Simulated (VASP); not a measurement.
# La3Pb (Pm-3m) in VASP: single point with PBEsol

Aim: the single point of La3Pb with PBEsol.

Everything below comes from runs of VASP 6.6.1. Logs are shortened: lines on timing, memory, paths and dates and some standing lists are left out, and cuts for length are marked.

### 1 The crystal as given

The structure is cubic, space group Pm-3m (No. 221). The conventional cell has a = 5.073 Å, b = 5.073 Å, c = 5.073 Å, α = 90.00°, β = 90.00°, γ = 90.00°. La (site symmetry 4/mmm) has 8 La at 3.59 Å and 4 Pb at 3.59 Å as nearest neighbours. Pb (site symmetry m-3m) has 12 La at 3.59 Å as nearest neighbours.

The cell comes from a database or a generator and needn't be the stable form of this composition.

### 2 Single point, PBEsol

The input, INCAR:

```
SYSTEM = La3Pb
PREC = Accurate
ENCUT = 520
EDIFF = 1E-7
ISMEAR = 0
SIGMA = 0.1
LREAL = .False.
LASPH = .True.
NELM = 80
ALGO = Normal
ISIF = 2
LWAVE = .False.
LCHARG = .False.
GGA = PS
NBANDS = 32
```

The input, KPOINTS:

```
regular mesh
0
Gamma
  5 5 5
  0 0 0
```

The input, POSCAR:

```
La3Pb
1.0
    5.0733230000      0.0000000000      0.0000000000
    0.0000000000      5.0733230000      0.0000000000
    0.0000000000      0.0000000000      5.0733230000
La Pb
3 1
Direct
    0.5000000000      0.5000000000      0.0000000000
    0.5000000000      0.0000000000      0.5000000000
    0.0000000000      0.5000000000      0.5000000000
    0.0000000000      0.0000000000      0.0000000000
```

Potentials or basis: VASP PAW PBE potentials, release 64 (La, Pb_d).

The run is started by

```sh
$ cat potpaw_PBE.64/La/POTCAR potpaw_PBE.64/Pb_d/POTCAR > POTCAR
$ mpirun -np 1 vasp_std > vasp.out
```

OUTCAR:

```text
SYSTEM = La3Pb
   PREC = Accurate
   ENCUT = 520
   EDIFF = 1E-7
   ISMEAR = 0
   LREAL = .False.
   LASPH = .True.
   NELM = 80
   ISIF = 2
   GGA = PS

 ion  position               nearest neighbor table
   1  0.500  0.500  0.000-   2 3.59   3 3.59   4 3.59   2 3.59   3 3.59   2 3.59   4 3.59   2 3.59
                             3 3.59   4 3.59   3 3.59   4 3.59
   2  0.500  0.000  0.500-   1 3.59   3 3.59   4 3.59   1 3.59   4 3.59   1 3.59   3 3.59   1 3.59
                             3 3.59   4 3.59   4 3.59   3 3.59
   3  0.000  0.500  0.500-   1 3.59   2 3.59   4 3.59   1 3.59   4 3.59   2 3.59   4 3.59   4 3.59
                             1 3.59   2 3.59   1 3.59   2 3.59
   4  0.000  0.000  0.000-   1 3.59   2 3.59   3 3.59   2 3.59   3 3.59   1 3.59   3 3.59   3 3.59
                             1 3.59   2 3.59   2 3.59   1 3.59

  LATTYP: Found a simple cubic cell.
 ALAT       =     5.0733230000

  Lattice vectors:

 A1 = (   5.0733230000,   0.0000000000,   0.0000000000)
 A2 = (   0.0000000000,   5.0733230000,   0.0000000000)
 A3 = (   0.0000000000,   0.0000000000,   5.0733230000)

Analysis of symmetry for initial positions (statically):
=====================================================================
 Subroutine PRICEL returns:
 Original cell was already a primitive cell.

 Routine SETGRP: Setting up the symmetry group for a
 simple cubic supercell.

 Subroutine GETGRP returns: Found 48 space group operations
 (whereof 48 operations were pure point group operations)
 out of a pool of 48 trial point group operations.

The static configuration has the point symmetry O_h .

Analysis of symmetry for dynamics (positions and initial velocities):
=====================================================================
 Subroutine PRICEL returns:
 Original cell was already a primitive cell.

 Routine SETGRP: Setting up the symmetry group for a
 simple cubic supercell.

 Subroutine GETGRP returns: Found 48 space group operations
 (whereof 48 operations were pure point group operations)
 out of a pool of 48 trial point group operations.

The dynamic configuration has the point symmetry O_h .

 Subroutine INISYM returns: Found 48 space group operations
 (whereof 48 operations are pure point group operations),
 and found     1 'primitive' translations

----------------------------------------------------------------------------------------

                                     Primitive cell

  volume of cell :     130.5803

  direct lattice vectors                    reciprocal lattice vectors
     5.073323000  0.000000000  0.000000000     0.197109468  0.000000000  0.000000000
     0.000000000  5.073323000  0.000000000     0.000000000  0.197109468  0.000000000
     0.000000000  0.000000000  5.073323000     0.000000000  0.000000000  0.197109468

  length of vectors
     5.073323000  5.073323000  5.073323000     0.197109468  0.197109468  0.197109468

  position of ions in fractional coordinates (direct lattice)
     0.500000000  0.500000000  0.000000000
     0.500000000  0.000000000  0.500000000
     0.000000000  0.500000000  0.500000000
     0.000000000  0.000000000  0.000000000

  ion indices of the primitive-cell ions
   primitive index   ion index
                 1           1
                 2           2
                 3           3
                 4           4

----------------------------------------------------------------------------------------

 KPOINTS: regular mesh

Automatic generation of k-mesh.
 Grid dimensions read from file:
 generate k-points for:    5    5    5

 Generating k-lattice:

  Cartesian coordinates                     Fractional coordinates (reciprocal lattice)
     0.039421894  0.000000000  0.000000000     0.200000000  0.000000000  0.000000000
     0.000000000  0.039421894  0.000000000     0.000000000  0.200000000  0.000000000
     0.000000000  0.000000000  0.039421894     0.000000000  0.000000000  0.200000000

  Length of vectors
     0.039421894  0.039421894  0.039421894

  Shift w.r.t. Gamma in fractional coordinates (k-lattice)
     0.000000000  0.000000000  0.000000000

 Subroutine IBZKPT returns following result:
 ===========================================

 Found     10 irreducible k-points:

 Following reciprocal coordinates:
            Coordinates               Weight
  0.000000  0.000000  0.000000      1.000000
  0.200000  0.000000  0.000000      6.000000
  0.400000  0.000000  0.000000      6.000000
  0.200000  0.200000  0.000000     12.000000
  0.400000  0.200000  0.000000     24.000000
  0.400000  0.400000  0.000000     12.000000
  0.200000  0.200000  0.200000      8.000000
  0.400000  0.200000  0.200000     24.000000
  0.400000  0.400000  0.200000     24.000000
  0.400000  0.400000  0.400000      8.000000
   k-points           NKPTS =     10   k-points in BZ     NKDIM =     10   number of bands    NBANDS=     32
   number of dos      NEDOS =    301   number of ions     NIONS =      4
   total plane-waves  NPLWV =  64000
   dimension x,y,z NGX =    40 NGY =   40 NGZ =   40
   dimension x,y,z NGXF=    80 NGYF=   80 NGZF=   80
   ions per type =               3   1
   NGX,Y,Z   is equivalent  to a cutoff of  13.11, 13.11, 13.11 a.u.
   NGXF,Y,Z  is equivalent  to a cutoff of  26.21, 26.21, 26.21 a.u.
 SYSTEM =  La3Pb
   PREC   = accura    normal or accurate (medium, high low for compatibility)
   ISTART =      0    job   : 0-new  1-cont  2-samecut
   ICHARG =      2    charge: 1-file 2-atom 10-const
   ISPIN  =      1    spin polarized calculation?
   LNONCOLLINEAR =      F non collinear calculations
   LSORBIT =      F    spin-orbit coupling
   LASPH  =      T    aspherical Exc in radial PAW
   ENCUT  =  520.0 eV  38.22 Ry    6.18 a.u.   9.43  9.43  9.43*2*pi/ulx,y,z
   NELM   =     80;   NELMIN=  2; NELMDL= -5     # of ELM steps
   EDIFF  = 0.1E-06   stopping-criterion for ELM
   LREAL  =      F    real-space projection
   EDIFFG = 0.1E-05   stopping-criterion for IOM
   NSW    =      0    number of steps for IOM
   IBRION =     -1    ionic relax: 0-MD 1-quasi-New 2-CG
   NFREE  =      0    steps in history (QN), initial steepest desc. (CG)
   ISIF   =      2    stress and relaxation
   ISYM   =      2    0-nonsym 1-usesym 2-fastsym
   POTIM  = 0.5000    time-step for ionic-motion
   TEBEG  =    0.0;   TEEND  =   0.0 temperature during run
   PSTRESS=    0.0 pullay stress
   NELECT =      47.0000    total number of electrons
   NUPDOWN=      -1.0000    fix difference up-down
   EMIN   =  10.00;   EMAX   =-10.00  energy-range for DOS
   EFERMI =   0.00;   METHOD = LEGACY
   ISMEAR =     0;   SIGMA  =   0.10  broadening in eV -4-tet -1-fermi 0-gaus
   EFERMI_NEDOS =   21; number of points for ismear=-14 and -15
   IALGO  =     38    algorithm
   IMIX   =      4    mixing-type and parameters
     AMIX     =   0.40;   BMIX     =  1.00
     AMIX_MAG =   1.60;   BMIX_MAG =  1.00
  volume/ion in A,a.u.               =      32.65       220.30
  Fermi-wavevector in a.u.,A,eV,Ry     =   1.164524  2.200630 18.451066  1.356115
  Thomas-Fermi vector in A             =   2.301060
   LORBIT       =      0    0 simple, 1 ext, 2 COOP (PROOUT), +10 PAW based schemes
   GGA     = PS    functional components
   LHFCALC =     F    Hartree Fock is set to
   AEXX    =    0.0000 exact exchange contribution
   IVDW    =     0    specifies the selected vdW correction
   LEPSILON=     F    determine dielectric tensor
   LRPA    =     F    only Hartree local field effects (RPA)
 non-spin polarized calculation
 Gauss-broadening in eV      SIGMA  =   0.10
  energy-cutoff  :      520.00
  volume of cell :      130.58
 maximum number of plane-waves:      3541
 NGX is ok and might be reduce to    40
   NGX = 19   NGY = 19   NGZ = 19

 number of electron      47.0000000 magnetization

 Free energy of the ion-electron system (eV)
  ---------------------------------------------------
  ext. energy  EPLUGINS =         0.00000000
  ---------------------------------------------------
  free energy    TOTEN  =       -21.64780838 eV

  energy without entropy =      -21.59890364  energy(sigma->0) =      -21.62335601

 E-fermi :   8.3864     XC(G=0): -10.1653

 val. band max:        8.3637521185   @ k =   0.4000   0.2000   0.2000
 cond. band min:       8.3901827433   @ k =   0.4000   0.2000   0.2000
 fundamental gap:      0.0264306248
 Fermi energy:         8.3863720368

 k-point     1 :       0.0000    0.0000    0.0000
  band No.  band energies     occupation
      1     -24.4727      2.00000
      2     -24.1529      2.00000
      3     -24.1529      2.00000
      4      -8.7119      2.00000
      5      -8.7119      2.00000
      6      -8.7119      2.00000
[... 24 lines left out ...]
     31      10.2768      0.00000
     32      10.2939      0.00000

 k-point     2 :       0.2000    0.0000    0.0000
  band No.  band energies     occupation
      1     -24.4464      2.00000
      2     -24.1803      2.00000
      3     -24.1524      2.00000
      4      -8.6612      2.00000
      5      -8.6612      2.00000
      6      -8.6190      2.00000
[... 24 lines left out ...]
     31      10.2709      0.00000
     32      10.3165      0.00000

 k-point     3 :       0.4000    0.0000    0.0000
  band No.  band energies     occupation
      1     -24.3848      2.00000
      2     -24.2436      2.00000
      3     -24.1516      2.00000
      4      -8.5672      2.00000
      5      -8.5672      2.00000
      6      -8.3623      2.00000
[... 24 lines left out ...]
     31      10.0753      0.00000
     32      10.1337      0.00000

 k-point     4 :       0.2000    0.2000    0.0000
  band No.  band energies     occupation
      1     -24.4220      2.00000
      2     -24.1901      2.00000
      3     -24.1671      2.00000
      4      -8.7180      2.00000
      5      -8.6049      2.00000
      6      -8.4374      2.00000
[... 24 lines left out ...]
     31      10.2924      0.00000
     32      10.2977      0.00000

 k-point     5 :       0.4000    0.2000    0.0000
  band No.  band energies     occupation
      1     -24.3640      2.00000
      2     -24.2434      2.00000
      3     -24.1719      2.00000
      4      -8.6327      2.00000
      5      -8.4961      2.00000
      6      -8.4058      2.00000
[... 24 lines left out ...]
     31      10.1644      0.00000
     32      10.1914      0.00000

 k-point     6 :       0.4000    0.4000    0.0000
  band No.  band energies     occupation
      1     -24.3120      2.00000
      2     -24.2491      2.00000
      3     -24.2172      2.00000
      4      -8.6863      2.00000
      5      -8.5838      2.00000
      6      -8.3319      2.00000
[... 24 lines left out ...]
     31      10.1556      0.00000
     32      10.2239      0.00000

 k-point     7 :       0.2000    0.2000    0.2000
  band No.  band energies     occupation
      1     -24.3998      2.00000
      2     -24.1895      2.00000
      3     -24.1895      2.00000
      4      -8.8121      2.00000
      5      -8.4176      2.00000
      6      -8.4176      2.00000
[... 24 lines left out ...]
     31      10.1411      0.00000
     32      10.2590      0.00000

 k-point     8 :       0.4000    0.2000    0.2000
  band No.  band energies     occupation
      1     -24.3464      2.00000
      2     -24.2432      2.00000
      3     -24.1886      2.00000
      4      -8.7792      2.00000
      5      -8.4502      2.00000
      6      -8.4081      2.00000
[... 24 lines left out ...]
     31      10.1979      0.00000
     32      10.2525      0.00000

 k-point     9 :       0.4000    0.4000    0.2000
  band No.  band energies     occupation
      1     -24.3025      2.00000
      2     -24.2485      2.00000
      3     -24.2255      2.00000
      4      -8.8521      2.00000
      5      -8.6312      2.00000
      6      -8.4258      2.00000
[... 24 lines left out ...]
     31      10.1493      0.00000
     32      10.2375      0.00000

 k-point    10 :       0.4000    0.4000    0.4000
  band No.  band energies     occupation
      1     -24.2784      2.00000
      2     -24.2475      2.00000
      3     -24.2475      2.00000
      4      -9.0473      2.00000
      5      -8.6154      2.00000
      6      -8.5931      2.00000
[... 24 lines left out ...]
     31      10.1725      0.00000
     32      10.2160      0.00000

------------------------ aborting loop because EDIFF is reached ----------------------------------------

  FORCE on cell =-STRESS in cart. coord.  units (eV):
  Direction    XX          YY          ZZ          XY          YZ          ZX
  --------------------------------------------------------------------------------------
  -------------------------------------------------------------------------------------
  Total       -1.7502253     -1.7502253     -1.7502253     -0.0000000      0.0000000     -0.0000000
  in kB      -21.4746953    -21.4746953    -21.4746953     -0.0000000      0.0000000     -0.0000000
  external PRESSURE =     -21.4746953 kB  Pullay stress =       0.0000000 kB

 VOLUME and BASIS-vectors are now :
 -----------------------------------------------------------------------------
  energy-cutoff  :      520.00
  volume of cell :      130.58
      direct lattice vectors                 reciprocal lattice vectors
     5.073323000  0.000000000  0.000000000     0.197109468  0.000000000  0.000000000
     0.000000000  5.073323000  0.000000000     0.000000000  0.197109468  0.000000000
     0.000000000  0.000000000  5.073323000     0.000000000  0.000000000  0.197109468

 POSITION                                       TOTAL-FORCE (eV/Angst)
 -----------------------------------------------------------------------------------
      2.53666      2.53666      0.00000         0.000000      0.000000      0.000000
      2.53666      0.00000      2.53666         0.000000      0.000000      0.000000
      0.00000      2.53666      2.53666         0.000000      0.000000      0.000000
      0.00000      0.00000      0.00000         0.000000      0.000000      0.000000
 -----------------------------------------------------------------------------------
    total drift:                                0.000000     -0.000000     -0.000000

  FREE ENERGIE OF THE ION-ELECTRON SYSTEM (eV)
  ---------------------------------------------------
  free  energy   TOTEN  =       -21.6478083790 eV

  energy  without entropy=      -21.5989036447  energy(sigma->0) =      -21.62335601
```

Wall time 60 s (1 thread of AMD EPYC 7R13 (Zen 3), shared host); peak memory 0.23 GiB.

What came out:

```yaml
Free_energy: -21.6478 eV
Pressure: -2.1 GPa
Band_gap_on_the_k_mesh: none (metal or under the smearing width)
```

Caveat: the PAW data sets were made with another functional, which shifts forces and pressure a little.
